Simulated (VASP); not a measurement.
# Si (P6_3/mmc) in VASP: notebook, part 2 of 3

VASP 6.6.1. The steps go on from the part before.

**3. Single point, r2SCAN (volume scaled by 0.91, then relaxed in part)**

Contents of POSCAR:

```
Si
1.0
    3.7097897211      0.0000000000      0.0000000000
   -1.8548948606      3.2127721412      0.0000000000
    0.0000000000      0.0000000000      6.1572521424
Si
4
Direct
    0.3333333333      0.6666666667      0.0635335573
    0.6666666667      0.3333333333      0.5635335573
    0.3333333333      0.6666666667      0.4364664427
    0.6666666667      0.3333333333      0.9364664427
```

Contents of INCAR.step1:

```
SYSTEM = Si
  PREC = Accurate
  ENCUT = 520
  ISMEAR = 0
  SIGMA = 0.02
  LREAL = .FALSE.
  LASPH = .TRUE.
  NELM = 80
  NBANDS = 16
  GGA = PE
  ALGO = Normal
  EDIFF = 1E-4
  LWAVE = .TRUE.
  LCHARG = .FALSE.
```

Contents of INCAR.step2:

```
SYSTEM = Si
  PREC = Accurate
  ENCUT = 520
  EDIFF = 1E-6
  ISMEAR = 0
  SIGMA = 0.02
  LREAL = .FALSE.
  LASPH = .TRUE.
  NELM = 80
  ALGO = Normal
  ISIF = 2
  LWAVE = .FALSE.
  LCHARG = .FALSE.
  METAGGA = R2SCAN
  LMIXTAU = .TRUE.
  NBANDS = 16
  ISTART = 1
```

Contents of KPOINTS:

```
regular mesh
0
G
  12 12 6
  0 0 0
```

Potentials or basis: VASP PAW PBE potentials, release 64 (Si).

Launch:

```sh
$ cat potpaw_PBE.64/Si/POTCAR > POTCAR
$ cp INCAR.step1 INCAR
$ mpirun -np 1 vasp_std > vasp.out
$ cp INCAR.step2 INCAR
$ mpirun -np 1 vasp_std > vasp.out
```

OUTCAR:

```text
SYSTEM = Si
   PREC = Accurate
   ENCUT = 520
   EDIFF = 1E-6
   ISMEAR = 0
   LREAL = .FALSE.
   LASPH = .TRUE.
   NELM = 80
   ISIF = 2
   METAGGA = R2SCAN
   ISTART = 1

 ion  position               nearest neighbor table
   1  0.333  0.667  0.064-   4 2.28   4 2.28   4 2.28   3 2.30
   2  0.667  0.333  0.564-   3 2.28   3 2.28   3 2.28   4 2.30
   3  0.333  0.667  0.436-   2 2.28   2 2.28   2 2.28   1 2.30
   4  0.667  0.333  0.936-   1 2.28   1 2.28   1 2.28   2 2.30

  LATTYP: Found a hexagonal cell.
 ALAT       =     3.7097897211
 C/A-ratio  =     1.6597307679

  Lattice vectors:

 A1 = (   3.7097897211,   0.0000000000,   0.0000000000)
 A2 = (  -1.8548948606,   3.2127721412,   0.0000000000)
 A3 = (   0.0000000000,   0.0000000000,   6.1572521424)

Analysis of symmetry for initial positions (statically):
=====================================================================
 Subroutine PRICEL returns:
 Original cell was already a primitive cell.

 Routine SETGRP: Setting up the symmetry group for a
 hexagonal supercell.

 Subroutine GETGRP returns: Found 24 space group operations
 (whereof 12 operations were pure point group operations)
 out of a pool of 24 trial point group operations.

The static configuration has the point symmetry D_3d.
 The point group associated with its full space group is D_6h.

Analysis of symmetry for dynamics (positions and initial velocities):
=====================================================================
 Subroutine PRICEL returns:
 Original cell was already a primitive cell.

 Routine SETGRP: Setting up the symmetry group for a
 hexagonal supercell.

 Subroutine GETGRP returns: Found 24 space group operations
 (whereof 12 operations were pure point group operations)
 out of a pool of 24 trial point group operations.

The dynamic configuration has the point symmetry D_3d.
 The point group associated with its full space group is D_6h.

 Subroutine INISYM returns: Found 24 space group operations
 (whereof 12 operations are pure point group operations),
 and found     1 'primitive' translations

----------------------------------------------------------------------------------------

                                     Primitive cell

  volume of cell :      73.3865

  direct lattice vectors                    reciprocal lattice vectors
     3.709789721  0.000000000  0.000000000     0.269557057  0.155628840  0.000000000
    -1.854894861  3.212772141  0.000000000     0.000000000  0.311257679  0.000000000
     0.000000000  0.000000000  6.157252142     0.000000000  0.000000000  0.162410110

  length of vectors
     3.709789721  3.709789721  6.157252142     0.311257679  0.311257679  0.162410110

  position of ions in fractional coordinates (direct lattice)
     0.333333333  0.666666667  0.063533557
     0.666666667  0.333333333  0.563533557
     0.333333333  0.666666667  0.436466443
     0.666666667  0.333333333  0.936466443

  ion indices of the primitive-cell ions
   primitive index   ion index
                 1           1
                 2           2
                 3           3
                 4           4

----------------------------------------------------------------------------------------

 KPOINTS: regular mesh

Automatic generation of k-mesh.
[... 25 lines left out ...]
  0.166667  0.000000  0.000000      6.000000
  0.250000  0.000000  0.000000      6.000000
  0.333333  0.000000  0.000000      6.000000
  0.416667  0.000000  0.000000      6.000000
[... 16 lines left out ...]
  0.250000  0.000000  0.166667     12.000000
  0.333333  0.000000  0.166667     12.000000
 [... further k-points ...]
   k-points           NKPTS =     76   k-points in BZ     NKDIM =     76   number of bands    NBANDS=     16
   number of dos      NEDOS =    301   number of ions     NIONS =      4
   total plane-waves  NPLWV =  37632
   dimension x,y,z NGX =    28 NGY =   28 NGZ =   48
   dimension x,y,z NGXF=    56 NGYF=   56 NGZF=   96
   ions per type =               4
   NGX,Y,Z   is equivalent  to a cutoff of  12.55, 12.55, 12.96 a.u.
   NGXF,Y,Z  is equivalent  to a cutoff of  25.10, 25.10, 25.92 a.u.
 SYSTEM =  Si
   PREC   = accura    normal or accurate (medium, high low for compatibility)
   ISTART =      1    job   : 0-new  1-cont  2-samecut
   ICHARG =      0    charge: 1-file 2-atom 10-const
   ISPIN  =      1    spin polarized calculation?
   LNONCOLLINEAR =      F non collinear calculations
   LSORBIT =      F    spin-orbit coupling
   LASPH  =      T    aspherical Exc in radial PAW
   ENCUT  =  520.0 eV  38.22 Ry    6.18 a.u.   6.90  6.90 11.45*2*pi/ulx,y,z
   NELM   =     80;   NELMIN=  2; NELMDL=  0     # of ELM steps
   EDIFF  = 0.1E-05   stopping-criterion for ELM
   LREAL  =      F    real-space projection
   EDIFFG = 0.1E-04   stopping-criterion for IOM
   NSW    =      0    number of steps for IOM
   IBRION =     -1    ionic relax: 0-MD 1-quasi-New 2-CG
   NFREE  =      0    steps in history (QN), initial steepest desc. (CG)
   ISIF   =      2    stress and relaxation
   ISYM   =      2    0-nonsym 1-usesym 2-fastsym
   POTIM  = 0.5000    time-step for ionic-motion
   TEBEG  =    0.0;   TEEND  =   0.0 temperature during run
   PSTRESS=    0.0 pullay stress
   NELECT =      16.0000    total number of electrons
   NUPDOWN=      -1.0000    fix difference up-down
   EMIN   =  10.00;   EMAX   =-10.00  energy-range for DOS
   EFERMI =   0.00;   METHOD = LEGACY
   ISMEAR =     0;   SIGMA  =   0.02  broadening in eV -4-tet -1-fermi 0-gaus
   EFERMI_NEDOS =   21; number of points for ismear=-14 and -15
   IALGO  =     38    algorithm
   IMIX   =      4    mixing-type and parameters
     AMIX     =   0.40;   BMIX     =  1.00
     AMIX_MAG =   1.60;   BMIX_MAG =  1.00
  volume/ion in A,a.u.               =      18.35       123.81
  Fermi-wavevector in a.u.,A,eV,Ry     =   0.985317  1.861980 13.209219  0.970850
  Thomas-Fermi vector in A             =   2.116615
   LORBIT       =      0    0 simple, 1 ext, 2 COOP (PROOUT), +10 PAW based schemes
   METAGGA = R2SCAN    functional components
   LHFCALC =     F    Hartree Fock is set to
   AEXX    =    0.0000 exact exchange contribution
   IVDW    =     0    specifies the selected vdW correction
   LEPSILON=     F    determine dielectric tensor
   LRPA    =     F    only Hartree local field effects (RPA)
 non-spin polarized calculation
 Gauss-broadening in eV      SIGMA  =   0.02
  energy-cutoff  :      520.00
  volume of cell :       73.39
 maximum number of plane-waves:      2000
 NGX is ok and might be reduce to    28
   NGX = 13   NGY = 13   NGZ = 23

 number of electron      16.0000001 magnetization

 Free energy of the ion-electron system (eV)
  ---------------------------------------------------
  ext. energy  EPLUGINS =         0.00000000
  ---------------------------------------------------
  free energy    TOTEN  =       -34.82781650 eV

  energy without entropy =      -34.82781650  energy(sigma->0) =      -34.82781650

 E-fermi :   7.0863     XC(G=0): -10.2050

 val. band max:        7.0072014252   @ k =   0.0000   0.0000   0.0000
 cond. band min:       7.4110712809   @ k =   0.5000   0.0000   0.0000
 fundamental gap:      0.4038698557
 Fermi energy:         7.0863038746

 k-point     1 :       0.0000    0.0000    0.0000
  band No.  band energies     occupation
      1      -6.5248      2.00000
      2      -3.8926      2.00000
      3      -1.1006      2.00000
      4       5.2521      2.00000
      5       5.2521      2.00000
      6       6.5035      2.00000
[... 433 lines left out ...]
      3      -0.6494      2.00000
      4       1.6374      2.00000
      5       1.9338      2.00000
      6       3.8687      2.00000
[... 8 lines left out ...]
     15      14.6963      0.00000
     16      15.1442      0.00000

 [... further k-points ...]

------------------------ aborting loop because EDIFF is reached ----------------------------------------

  FORCE on cell =-STRESS in cart. coord.  units (eV):
  Direction    XX          YY          ZZ          XY          YZ          ZX
  --------------------------------------------------------------------------------------
  -------------------------------------------------------------------------------------
  Total        4.9843197      4.9843197      4.9184993     -0.0000000      0.0000000      0.0000000
  in kB      108.8178942    108.8178942    107.3809004     -0.0000000      0.0000000      0.0000000
  external PRESSURE =     108.3388963 kB  Pullay stress =       0.0000000 kB

 VOLUME and BASIS-vectors are now :
 -----------------------------------------------------------------------------
  energy-cutoff  :      520.00
  volume of cell :       73.39
      direct lattice vectors                 reciprocal lattice vectors
     3.709789721  0.000000000  0.000000000     0.269557057  0.155628840  0.000000000
    -1.854894861  3.212772141  0.000000000     0.000000000  0.311257679  0.000000000
     0.000000000  0.000000000  6.157252142     0.000000000  0.000000000  0.162410110

 POSITION                                       TOTAL-FORCE (eV/Angst)
 -----------------------------------------------------------------------------------
     -0.00000      2.14185      0.39119        -0.000000      0.000000     -0.000869
      1.85489      1.07092      3.46982         0.000000      0.000000     -0.000869
     -0.00000      2.14185      2.68743        -0.000000      0.000000      0.000869
      1.85489      1.07092      5.76606         0.000000     -0.000000      0.000869
 -----------------------------------------------------------------------------------
    total drift:                               -0.000000      0.000000     -0.000000

  FREE ENERGIE OF THE ION-ELECTRON SYSTEM (eV)
  ---------------------------------------------------
  free  energy   TOTEN  =       -34.8278164992 eV

  energy  without entropy=      -34.8278164992  energy(sigma->0) =      -34.82781650
```

It took 2.2 min on 1 thread of Intel Xeon 6975P-C (Granite Rapids), shared host; peak memory 0.22 GiB.

What came out:

```yaml
Free_energy: -34.8278 eV
Pressure: 10.8 GPa
Band_gap_on_the_k_mesh: 0.40 eV, indirect (least direct gap 1.67 eV)
```

Stress tensor (GPa, compression positive):
```
10.88  0.00  0.00
 0.00 10.88  0.00
 0.00  0.00 10.74
```

Levels at points of the mesh, in eV from the valence-band top:
```
           k point  band 6  band 7  band 8  band 9  band 10  band 11
(0.00, 0.00, 0.00)   -0.50    0.00    0.00    1.67     2.09     2.09
(0.50, 0.00, 0.00)   -3.53   -3.52   -1.67    0.40     2.72     3.07
(0.00, 0.00, 0.50)   -1.08   -1.08   -1.08    2.42     2.42     3.17
(0.50, 0.00, 0.50)   -2.84   -2.81   -2.81    1.11     1.11     1.67
```

Caveat: the PAW data sets were made with another functional, which shifts forces and pressure a little. A k mesh can miss the band edges.

**4. Single point, r2SCAN (volume scaled by 0.94, then relaxed in part)**

Contents of POSCAR:

```
Si
1.0
    3.7516000878      0.0000000000      0.0000000000
   -1.8758000439      3.2489809809      0.0000000000
    0.0000000000      0.0000000000      6.2192628508
Si
4
Direct
    0.3333333333      0.6666666667      0.0633502839
    0.6666666667      0.3333333333      0.5633502839
    0.3333333333      0.6666666667      0.4366497161
    0.6666666667      0.3333333333      0.9366497161
```

INCAR.step1: that of step 3 with these lines changed.

```diff
@@ -7,3 +7,3 @@
   LASPH = .TRUE.
-  NELM = 80
+  NELM = 100
   NBANDS = 16
```

INCAR.step2: that of step 3 with these lines changed.

```diff
@@ -8,3 +8,3 @@
   LASPH = .TRUE.
-  NELM = 80
+  NELM = 100
   ALGO = Normal
```

KPOINTS is that of step 3.

Launch:

```sh
$ cat potpaw_PBE.64/Si/POTCAR > POTCAR
$ cp INCAR.step1 INCAR
$ mpirun -np 1 vasp_std > vasp.out
$ cp INCAR.step2 INCAR
$ mpirun -np 1 vasp_std > vasp.out
```

It took 2.3 min on 1 thread of Intel Xeon 6975P-C (Granite Rapids), shared host; peak memory 0.22 GiB.

Results (log left out):

```yaml
Free_energy: -34.9582 eV
Pressure: 6.6 GPa
Band_gap_on_the_k_mesh: 0.48 eV, indirect (least direct gap 1.57 eV)
```

Stress tensor (GPa, compression positive):
```
6.59 0.00 0.00
0.00 6.59 0.00
0.00 0.00 6.50
```

Levels at points of the mesh, in eV from the valence-band top:
| k point | band 5 | band 6 | band 7 | band 8 | band 9 | band 10 | band 11 | band 12 |
| --- | --- | --- | --- | --- | --- | --- | --- | --- |
| (0.00, 0.00, 0.00) | -1.70 | -0.46 | 0.00 | 0.00 | 1.57 | 2.12 | 2.12 | 2.56 |
| (0.50, 0.00, 0.00) | -5.19 | -3.42 | -3.37 | -1.62 | 0.48 | 2.71 | 3.13 | 3.27 |
| (0.00, 0.00, 0.50) | -1.04 | -1.04 | -1.04 | -1.04 | 2.33 | 2.33 | 3.19 | 3.19 |
| (0.50, 0.00, 0.50) | -2.75 | -2.75 | -2.72 | -2.72 | 1.13 | 1.13 | 1.76 | 1.76 |

Caveat: the PAW data sets were made with another functional, which shifts forces and pressure a little.

**5. Single point, r2SCAN (volume scaled by 0.97, then relaxed in part)**

Contents of POSCAR:

```
Si
1.0
    3.7916906855      0.0000000000      0.0000000000
   -1.8958453428      3.2837004570      0.0000000000
    0.0000000000      0.0000000000      6.2827541279
Si
4
Direct
    0.3333333333      0.6666666667      0.0632531559
    0.6666666667      0.3333333333      0.5632531559
    0.3333333333      0.6666666667      0.4367468441
    0.6666666667      0.3333333333      0.9367468441
```

Contents of INCAR.step1:

```
ALGO = Normal ; EDIFF = 1E-4
ENCUT = 520 ; GGA = PE
ISMEAR = 0 ; LASPH = T
LCHARG = F ; LREAL = F
LWAVE = T ; NBANDS = 16
NELM = 60 ; PREC = Accurate
SIGMA = 0.02
```

Contents of INCAR.step2:

```
ALGO = Normal ; EDIFF = 1E-6
ENCUT = 520 ; ISIF = 2
ISMEAR = 0 ; ISTART = 1
LASPH = T ; LCHARG = F
LMIXTAU = T ; LREAL = F
LWAVE = F ; METAGGA = R2SCAN
NBANDS = 16 ; NELM = 60
PREC = Accurate ; SIGMA = 0.02
```

Contents of KPOINTS:

```
k-points
0
Gamma
  12 12 6
```

Potentials or basis: VASP PAW PBE potentials, release 64 (Si).

Launch:

```sh
$ cat potpaw_PBE.64/Si/POTCAR > POTCAR
$ cp INCAR.step1 INCAR
$ mpirun -np 1 vasp_std > vasp.out
$ cp INCAR.step2 INCAR
$ mpirun -np 1 vasp_std > vasp.out
```

OUTCAR:

```text
EDIFF = 1E-6
   ENCUT = 520
   ISIF = 2
   ISMEAR = 0
   ISTART = 1
   LASPH = T
   LREAL = F
   METAGGA = R2SCAN
   NELM = 60
   PREC = Accurate

 ion  position               nearest neighbor table
   1  0.333  0.667  0.063-   4 2.33   4 2.33   4 2.33   3 2.35
   2  0.667  0.333  0.563-   3 2.33   3 2.33   3 2.33   4 2.35
   3  0.333  0.667  0.437-   2 2.33   2 2.33   2 2.33   1 2.35
   4  0.667  0.333  0.937-   1 2.33   1 2.33   1 2.33   2 2.35

  LATTYP: Found a hexagonal cell.
 ALAT       =     3.7916906855
 C/A-ratio  =     1.6569796033

  Lattice vectors:

 A1 = (   3.7916906855,   0.0000000000,   0.0000000000)
 A2 = (  -1.8958453428,   3.2837004570,   0.0000000000)
 A3 = (   0.0000000000,   0.0000000000,   6.2827541279)

Analysis of symmetry for initial positions (statically):
=====================================================================
 Subroutine PRICEL returns:
 Original cell was already a primitive cell.

 Routine SETGRP: Setting up the symmetry group for a
 hexagonal supercell.

[... 167 lines left out ...]
  ---------------------------------------------------
  free energy    TOTEN  =       -35.02894085 eV

  energy without entropy =      -35.02894085  energy(sigma->0) =      -35.02894085

 E-fermi :   6.4274     XC(G=0):  -9.9455

 val. band max:        6.2737401928   @ k =   0.0000   0.0000   0.0000
 cond. band min:       6.8323221853   @ k =   0.5000   0.0000   0.0000
 fundamental gap:      0.5585819925
 Fermi energy:         6.4274412421

 k-point     1 :       0.0000    0.0000    0.0000
  band No.  band energies     occupation
      1      -6.7299      2.00000
      2      -4.2648      2.00000
      3      -1.4319      2.00000
      4       4.6240      2.00000
      5       4.6240      2.00000
      6       5.8520      2.00000
[... 433 lines left out ...]
      3      -1.1448      2.00000
      4       1.2479      2.00000
      5       1.3746      2.00000
      6       3.3315      2.00000
[... 8 lines left out ...]
     15      13.9081      0.00000
     16      14.1418      0.00000

 [... further k-points ...]
[... 5 lines left out ...]
  --------------------------------------------------------------------------------------
  -------------------------------------------------------------------------------------
  Total        1.4357480      1.4357480      1.3779228     -0.0000000     -0.0000000      0.0000000
  in kB       29.4064306     29.4064306     28.2220769     -0.0000000     -0.0000000      0.0000000
  external PRESSURE =      29.0116460 kB  Pullay stress =       0.0000000 kB

 VOLUME and BASIS-vectors are now :
 -----------------------------------------------------------------------------
  energy-cutoff  :      520.00
  volume of cell :       78.23
      direct lattice vectors                 reciprocal lattice vectors
     3.791690685  0.000000000  0.000000000     0.263734593  0.152267238  0.000000000
    -1.895845343  3.283700457  0.000000000     0.000000000  0.304534477  0.000000000
     0.000000000  0.000000000  6.282754128     0.000000000  0.000000000  0.159165866

 POSITION                                       TOTAL-FORCE (eV/Angst)
 -----------------------------------------------------------------------------------
     -0.00000      2.18913      0.39740        -0.000000      0.000000     -0.004687
      1.89585      1.09457      3.53878         0.000000     -0.000000     -0.004687
     -0.00000      2.18913      2.74397        -0.000000      0.000000      0.004687
      1.89585      1.09457      5.88535         0.000000      0.000000      0.004687
 -----------------------------------------------------------------------------------
    total drift:                               -0.000000      0.000000     -0.000000

  FREE ENERGIE OF THE ION-ELECTRON SYSTEM (eV)
  ---------------------------------------------------
  free  energy   TOTEN  =       -35.0289408453 eV

  energy  without entropy=      -35.0289408453  energy(sigma->0) =      -35.02894085
```

OUTCAR.step1:

```text
EDIFF = 1E-4
   ENCUT = 520
   GGA = PE
   ISMEAR = 0
[... 687 lines left out ...]
     -0.00000      2.18913      0.39740         0.000000     -0.000000     -0.005494
      1.89585      1.09457      3.53878         0.000000     -0.000000     -0.005494
     -0.00000      2.18913      2.74397        -0.000000      0.000000      0.005494
      1.89585      1.09457      5.88535         0.000000      0.000000      0.005494
 -----------------------------------------------------------------------------------
    total drift:                               -0.000000      0.000000     -0.000000

  FREE ENERGIE OF THE ION-ELECTRON SYSTEM (eV)
  ---------------------------------------------------
  free  energy   TOTEN  =       -21.6107389509 eV

  energy  without entropy=      -21.6107389509  energy(sigma->0) =      -21.61073895
```

OSZICAR.step1:

```text
N       E                     dE             d eps       ncg     rms          rms(c)
DAV:   1     0.264941540162E+02    0.26494E+02   -0.60109E+03  2432   0.822E+02
DAV:   2    -0.201698841152E+02   -0.46664E+02   -0.42295E+02  3344   0.122E+02
DAV:   3    -0.219842043685E+02   -0.18143E+01   -0.18016E+01  3352   0.225E+01
DAV:   4    -0.220046775841E+02   -0.20473E-01   -0.20468E-01  2984   0.308E+00
DAV:   5    -0.220050258109E+02   -0.34823E-03   -0.34820E-03  3352   0.379E-01    0.712E+00
DAV:   6    -0.217311989516E+02    0.27383E+00   -0.11147E-01  2896   0.159E+00    0.435E+00
DAV:   7    -0.216080685041E+02    0.12313E+00   -0.23143E-01  2992   0.239E+00    0.268E-01
DAV:   8    -0.216101434451E+02   -0.20749E-02   -0.16602E-02  2936   0.654E-01    0.110E-01
DAV:   9    -0.216106180432E+02   -0.47460E-03   -0.63600E-04  3280   0.147E-01    0.840E-02
DAV:  10    -0.216107353697E+02   -0.11733E-03   -0.12002E-04  2552   0.560E-02    0.125E-02
DAV:  11    -0.216107389509E+02   -0.35812E-05   -0.82026E-06  1592   0.172E-02
   1 F= -.21610739E+02 E0= -.21610739E+02  d E =-.455649E-16
```

Run time: 1.9 min. Hardware: 1 thread of Intel Xeon 6975P-C (Granite Rapids), shared host; peak memory 0.22 GiB.

Results:

```yaml
Free_energy: -35.0289 eV
Pressure: 2.9 GPa
Largest_force: 0.005 eV/Å
Band_gap_on_the_k_mesh: 0.56 eV, indirect (least direct gap 1.48 eV)
```

Forces on the atoms (eV/Å):
```
Si   0.000  0.000 -0.005
Si   0.000  0.000 -0.005
Si   0.000  0.000  0.005
Si   0.000  0.000  0.005
```

Stress tensor (GPa, compression positive):
```
2.94 0.00 0.00
0.00 2.94 0.00
0.00 0.00 2.82
```

Caveat: the PAW data sets were made with another functional, which shifts forces and pressure a little. A k mesh can miss the band edges.

(Part 2 of 3 ends here.)
